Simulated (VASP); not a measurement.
# KRb3 in VASP: further runs

Runs on KRb3. Level: PBEsol. Tasks: single point.

All numbers are computed with VASP 6.6.1; they aren't measurements. Logs are shortened: lines on timing, memory, paths and dates and some standing lists are left out, and cuts for length are marked.

### Step 1. The cell of the first run

The cell holds a slab with vacuum, 4 atoms: a = 4.972 Å, b = 4.972 Å, c = 26.032 Å, α = 90.00°, β = 90.00°, γ = 90.00°.

### Step 2. Single point, PBEsol

The input, INCAR:

```
PREC = Accurate
ENCUT = 520
EDIFF = 1E-7
ISMEAR = 0
SIGMA = 0.1
LREAL = False
LASPH = True
NELM = 80
ALGO = Fast
ISIF = 2
LWAVE = False
LCHARG = False
LDIPOL = True
IDIPOL = 3
DIPOL = 0.5 0.5 0.536
GGA = PS
NBANDS = 26
```

The input, KPOINTS:

```
Automatic mesh
0
Gamma
  6 6 1
```

The input, POSCAR:

```
KRb3
1.0
    4.9721469186      0.0000000000      0.0000000000
    0.0000000000      4.9721469186      0.0000000000
    0.0000000000      0.0000000000     26.0316776064
Rb K
3 1
Direct
    0.5000000000      0.5000000000      0.3265252485
    0.0000000000      0.0000000000      0.4615852649
    0.5000000000      0.5000000000      0.5966452812
    0.6666666667      0.6666666667      0.7578072959
```

Potentials or basis: VASP PAW PBE potentials, release 64 (Rb_sv, K_sv).

Run with:

```console
cat potpaw_PBE.64/Rb_sv/POTCAR potpaw_PBE.64/K_sv/POTCAR > POTCAR
mpirun -np 1 vasp_std > vasp.out
```

OUTCAR:

```text
PREC = Accurate
   ENCUT = 520
   EDIFF = 1E-7
   ISMEAR = 0
   LREAL = False
   LASPH = True
   NELM = 80
   ISIF = 2
   GGA = PS

 ion  position               nearest neighbor table
   1  0.500  0.500  0.327-   2 4.97   2 4.97   2 4.97   2 4.97
   2  0.000  0.000  0.462-   3 4.97   3 4.97   3 4.97   3 4.97   1 4.97   1 4.97   1 4.97   1 4.97

   3  0.500  0.500  0.597-   4 4.36   2 4.97   2 4.97   2 4.97   2 4.97
   4  0.667  0.667  0.758-   3 4.36

  LATTYP: Found a simple tetragonal cell.
 ALAT       =     4.9721469186
 C/A-ratio  =     5.2355004855

  Lattice vectors:

 A1 = (   4.9721469186,   0.0000000000,   0.0000000000)
 A2 = (   0.0000000000,   4.9721469186,   0.0000000000)
 A3 = (   0.0000000000,   0.0000000000,  26.0316776064)

Analysis of symmetry for initial positions (statically):
=====================================================================
 Subroutine PRICEL returns:
 Original cell was already a primitive cell.

 Routine SETGRP: Setting up the symmetry group for a
 simple tetragonal supercell.

 Subroutine GETGRP returns: Found  2 space group operations
 (whereof  2 operations were pure point group operations)
 out of a pool of 16 trial point group operations.

The static configuration has the point symmetry C_1h.

Analysis of symmetry for dynamics (positions and initial velocities):
=====================================================================
 Subroutine PRICEL returns:
 Original cell was already a primitive cell.

 Routine SETGRP: Setting up the symmetry group for a
 simple tetragonal supercell.

 Subroutine GETGRP returns: Found  2 space group operations
 (whereof  2 operations were pure point group operations)
 out of a pool of 16 trial point group operations.

The dynamic configuration has the point symmetry C_1h.

 Subroutine INISYM returns: Found  2 space group operations
 (whereof  2 operations are pure point group operations),
 and found     1 'primitive' translations

----------------------------------------------------------------------------------------

                                     Primitive cell

  volume of cell :     643.5615

  direct lattice vectors                    reciprocal lattice vectors
     4.972146919  0.000000000  0.000000000     0.201120364  0.000000000  0.000000000
     0.000000000  4.972146919  0.000000000     0.000000000  0.201120364  0.000000000
     0.000000000  0.000000000 26.031677606     0.000000000  0.000000000  0.038414735

  length of vectors
     4.972146919  4.972146919 26.031677606     0.201120364  0.201120364  0.038414735

  position of ions in fractional coordinates (direct lattice)
     0.500000000  0.500000000  0.326525248
     0.000000000  0.000000000  0.461585265
     0.500000000  0.500000000  0.596645281
     0.666666667  0.666666667  0.757807296

  ion indices of the primitive-cell ions
   primitive index   ion index
                 1           1
                 2           2
                 3           3
                 4           4

----------------------------------------------------------------------------------------

 KPOINTS: Automatic mesh

Automatic generation of k-mesh.
 Grid dimensions read from file:
 generate k-points for:    6    6    1

 Generating k-lattice:

  Cartesian coordinates                     Fractional coordinates (reciprocal lattice)
     0.033520061  0.000000000  0.000000000     0.166666667  0.000000000  0.000000000
     0.000000000  0.033520061  0.000000000     0.000000000  0.166666667  0.000000000
     0.000000000  0.000000000  0.038414735     0.000000000  0.000000000  1.000000000

  Length of vectors
     0.033520061  0.033520061  0.038414735

  Shift w.r.t. Gamma in fractional coordinates (k-lattice)
     0.000000000  0.000000000  0.000000000

 Subroutine IBZKPT returns following result:
 ===========================================

 Found     13 irreducible k-points:

 Following reciprocal coordinates:
            Coordinates               Weight
  0.000000  0.000000  0.000000      1.000000
  0.166667  0.000000  0.000000      4.000000
  0.333333  0.000000  0.000000      4.000000
  0.500000  0.000000  0.000000      2.000000
  0.166667  0.166667  0.000000      2.000000
 -0.166667  0.166667  0.000000      2.000000
  0.333333  0.166667  0.000000      4.000000
 -0.166667  0.333333  0.000000      4.000000
  0.500000  0.166667  0.000000      4.000000
  0.333333  0.333333  0.000000      2.000000
 -0.333333  0.333333  0.000000      2.000000
  0.500000  0.333333  0.000000      4.000000
  0.500000  0.500000  0.000000      1.000000
   k-points           NKPTS =     13   k-points in BZ     NKDIM =     13   number of bands    NBANDS=     26
   number of dos      NEDOS =    301   number of ions     NIONS =      4
   total plane-waves  NPLWV = 313600
   dimension x,y,z NGX =    40 NGY =   40 NGZ =  196
   dimension x,y,z NGXF=    80 NGYF=   80 NGZF=  392
   ions per type =               3   1
   NGX,Y,Z   is equivalent  to a cutoff of  13.37, 13.37, 12.52 a.u.
   NGXF,Y,Z  is equivalent  to a cutoff of  26.75, 26.75, 25.03 a.u.
 SYSTEM =  unknown system
   PREC   = accura    normal or accurate (medium, high low for compatibility)
   ISTART =      0    job   : 0-new  1-cont  2-samecut
   ICHARG =      2    charge: 1-file 2-atom 10-const
   ISPIN  =      1    spin polarized calculation?
   LNONCOLLINEAR =      F non collinear calculations
   LSORBIT =      F    spin-orbit coupling
   LASPH  =      T    aspherical Exc in radial PAW
   ENCUT  =  520.0 eV  38.22 Ry    6.18 a.u.   9.24  9.24 48.40*2*pi/ulx,y,z
   NELM   =     80;   NELMIN=  2; NELMDL= -5     # of ELM steps
   EDIFF  = 0.1E-06   stopping-criterion for ELM
   LREAL  =      F    real-space projection
   EDIFFG = 0.1E-05   stopping-criterion for IOM
   NSW    =      0    number of steps for IOM
   IBRION =     -1    ionic relax: 0-MD 1-quasi-New 2-CG
   NFREE  =      0    steps in history (QN), initial steepest desc. (CG)
   ISIF   =      2    stress and relaxation
   ISYM   =      2    0-nonsym 1-usesym 2-fastsym
   POTIM  = 0.5000    time-step for ionic-motion
   TEBEG  =    0.0;   TEEND  =   0.0 temperature during run
   PSTRESS=    0.0 pullay stress
   NELECT =      36.0000    total number of electrons
   NUPDOWN=      -1.0000    fix difference up-down
   EMIN   =  10.00;   EMAX   =-10.00  energy-range for DOS
   EFERMI =   0.00;   METHOD = LEGACY
   ISMEAR =     0;   SIGMA  =   0.10  broadening in eV -4-tet -1-fermi 0-gaus
   EFERMI_NEDOS =   21; number of points for ismear=-14 and -15
   IALGO  =     68    algorithm
   IMIX   =      4    mixing-type and parameters
     AMIX     =   0.40;   BMIX     =  1.00
     AMIX_MAG =   1.60;   BMIX_MAG =  1.00
  volume/ion in A,a.u.               =     160.89      1085.74
  Fermi-wavevector in a.u.,A,eV,Ry     =   0.626103  1.183163  5.333548  0.392005
  Thomas-Fermi vector in A             =   1.687239
   LORBIT       =      0    0 simple, 1 ext, 2 COOP (PROOUT), +10 PAW based schemes
   GGA     = PS    functional components
   LHFCALC =     F    Hartree Fock is set to
   AEXX    =    0.0000 exact exchange contribution
   IVDW    =     0    specifies the selected vdW correction
   LEPSILON=     F    determine dielectric tensor
   LRPA    =     F    only Hartree local field effects (RPA)
 non-spin polarized calculation
 RMM-DIIS sequential band-by-band and
 Gauss-broadening in eV      SIGMA  =   0.10
  energy-cutoff  :      520.00
  volume of cell :      643.56
 maximum number of plane-waves:     17360
 NGX is ok and might be reduce to    40
   NGX = 19   NGY = 19   NGZ = 97

 dipolmoment           0.000000      0.000000     -0.007937 electrons x Angstroem

 number of electron      36.0000001 magnetization

 dipolmoment           0.000000      0.000000      0.020185 electrons x Angstroem

 Free energy of the ion-electron system (eV)
  ---------------------------------------------------
  ext. energy  EPLUGINS =         0.00000000
  ---------------------------------------------------
  free energy    TOTEN  =        -3.69944987 eV

  energy without entropy =       -3.66524001  energy(sigma->0) =       -3.68234494

 E-fermi :  -0.9932     XC(G=0):  -3.5724

 val. band max:       -1.0185420009   @ k =   0.5000   0.1667   0.0000
 cond. band min:      -0.9783324148   @ k =   0.5000   0.1667   0.0000
 fundamental gap:      0.0402095861
 Fermi energy:        -0.9932177437

 k-point     1 :       0.0000    0.0000    0.0000
  band No.  band energies     occupation
      1     -33.5129      2.00000
      2     -30.1031      2.00000
      3     -29.9275      2.00000
      4     -29.7871      2.00000
      5     -17.0692      2.00000
      6     -17.0243      2.00000
[... 18 lines left out ...]
     25       1.4133      0.00000
     26       1.6124      0.00000

 k-point     2 :       0.1667    0.0000    0.0000
  band No.  band energies     occupation
      1     -33.5128      2.00000
      2     -30.1028      2.00000
      3     -29.9271      2.00000
      4     -29.7867      2.00000
      5     -17.0688      2.00000
      6     -17.0285      2.00000
[... 18 lines left out ...]
     25       1.1467      0.00000
     26       1.4670      0.00000

 k-point     3 :       0.3333    0.0000    0.0000
  band No.  band energies     occupation
      1     -33.5125      2.00000
      2     -30.1020      2.00000
      3     -29.9263      2.00000
      4     -29.7859      2.00000
      5     -17.0681      2.00000
      6     -17.0376      2.00000
[... 253 lines left out ...]
 k-point    12 :       0.5000    0.3333    0.0000
  band No.  band energies     occupation
      1     -33.5120      2.00000
      2     -30.1004      2.00000
      3     -29.9248      2.00000
      4     -29.7843      2.00000
      5     -17.0666      2.00000
      6     -17.0407      2.00000
[... 18 lines left out ...]
     25       0.9140      0.00000
     26       1.1180      0.00000

 k-point    13 :       0.5000    0.5000    0.0000
  band No.  band energies     occupation
      1     -33.5119      2.00000
      2     -30.1000      2.00000
      3     -29.9244      2.00000
      4     -29.7840      2.00000
      5     -17.0662      2.00000
      6     -17.0404      2.00000
[... 18 lines left out ...]
     25       0.6630      0.00000
     26       0.7113      0.00000

------------------------ aborting loop because EDIFF is reached ----------------------------------------

 vacuum level on the upper side and lower side of the slab       (xc-potential included)        -0.150        -0.921

  FORCE on cell =-STRESS in cart. coord.  units (eV):
  Direction    XX          YY          ZZ          XY          YZ          ZX
  --------------------------------------------------------------------------------------
  -------------------------------------------------------------------------------------
  Total       -0.6405892     -0.6405892     -0.0781732      0.0194028      0.1350485      0.1350485
  in kB       -1.5947777     -1.5947777     -0.1946160      0.0483041      0.3362098      0.3362097
  external PRESSURE =      -1.1280571 kB  Pullay stress =       0.0000000 kB

 VOLUME and BASIS-vectors are now :
 -----------------------------------------------------------------------------
  energy-cutoff  :      520.00
  volume of cell :      643.56
      direct lattice vectors                 reciprocal lattice vectors
     4.972146919  0.000000000  0.000000000     0.201120364  0.000000000  0.000000000
     0.000000000  4.972146919  0.000000000     0.000000000  0.201120364  0.000000000
     0.000000000  0.000000000 26.031677606     0.000000000  0.000000000  0.038414735

 POSITION                                       TOTAL-FORCE (eV/Angst)
 -----------------------------------------------------------------------------------
      2.48607      2.48607      8.50000        -0.000199     -0.000199      0.009356
      0.00000      0.00000     12.01584        -0.000085     -0.000085      0.001576
      2.48607      2.48607     15.53168        -0.031621     -0.031621     -0.011509
      3.31476      3.31476     19.72700         0.031906      0.031906      0.000578
 -----------------------------------------------------------------------------------
    total drift:                                0.000104      0.000104     -0.000124

  FREE ENERGIE OF THE ION-ELECTRON SYSTEM (eV)
  ---------------------------------------------------
  free  energy   TOTEN  =        -3.6994498653 eV

  energy  without entropy=       -3.6652400080  energy(sigma->0) =       -3.68234494

 vacuum level on the upper side and lower side of the slab         1.089         0.318
```

It took 9.2 min on 1 thread of Intel Xeon 6975P-C (Granite Rapids), shared host; peak memory 0.77 GiB.

Results:

```
Free energy            : -3.6994 eV
Largest force          : 0.046 eV/Å
Band gap on the k mesh : zero (band 18 reaches -0.17 eV, above the bottom of band 19 at -1.84 eV)
```

Forces on the atoms (eV/Å):
```
Rb   0.000  0.000  0.009
Rb   0.000  0.000  0.002
Rb  -0.032 -0.032 -0.012
K    0.032  0.032  0.001
```

Caveat: the PAW data sets were made with another functional, which shifts forces and pressure a little.

### Step 3. Single point, PBEsol

The input, INCAR:

```
SYSTEM = KRb3
PREC = Accurate
ENCUT = 520
EDIFF = 1E-7
ISMEAR = 0
SIGMA = 0.1
LREAL = .False.
LASPH = .True.
NELM = 100
ALGO = Fast
ISIF = 2
LWAVE = .False.
LCHARG = .False.
LDIPOL = .True.
IDIPOL = 3
DIPOL = 0.5 0.5 0.529
GGA = PS
NBANDS = 26
```

The input, KPOINTS:

```
Automatic mesh
0
Gamma
  6 6 1
  0 0 0
```

Changes to POSCAR since step 2:

```diff
@@ -11,2 +11,2 @@
     0.5000000000      0.5000000000      0.5966452812
-    0.6666666667      0.6666666667      0.7578072959
+    0.8333333333      0.8333333333      0.7326334435
```

Potentials or basis: VASP PAW PBE potentials, release 64 (Rb_sv, K_sv).

Run with:

```console
cat potpaw_PBE.64/Rb_sv/POTCAR potpaw_PBE.64/K_sv/POTCAR > POTCAR
mpirun -np 1 vasp_std > vasp.out
```

It took 9.2 min on 1 thread of Intel Xeon 6975P-C (Granite Rapids), shared host; peak memory 0.77 GiB.

It converged, with:

| Quantity | Value |
| --- | --- |
| Free energy | -3.7764 eV |
| Largest force | 0.097 eV/Å |
| Band gap on the k mesh | zero (band 18 reaches -0.20 eV, above the bottom of band 19 at -1.76 eV) |

Forces in eV/Å, atoms in the order of the input:
```
Rb   0.000  0.000  0.013
Rb   0.000  0.000  0.006
Rb  -0.064 -0.064 -0.035
K    0.063  0.063  0.016
```

Levels at points of the mesh, in eV from the Fermi level:
```csv
k point,band 15,band 16,band 17,band 18,band 19,band 20,band 21,band 22
"(0.00, 0.00, 0.00)",-12.87,-12.87,-1.89,-1.46,-0.78,-0.01,0.93,1.30
"(0.50, 0.00, 0.00)",-12.88,-12.86,-0.24,-0.18,0.04,0.15,0.72,0.81
"(0.50, 0.50, 0.00)",-12.91,-12.88,0.76,0.78,1.06,1.31,1.43,1.48
```

Caveat: the PAW data sets were made with another functional, which shifts forces and pressure a little.
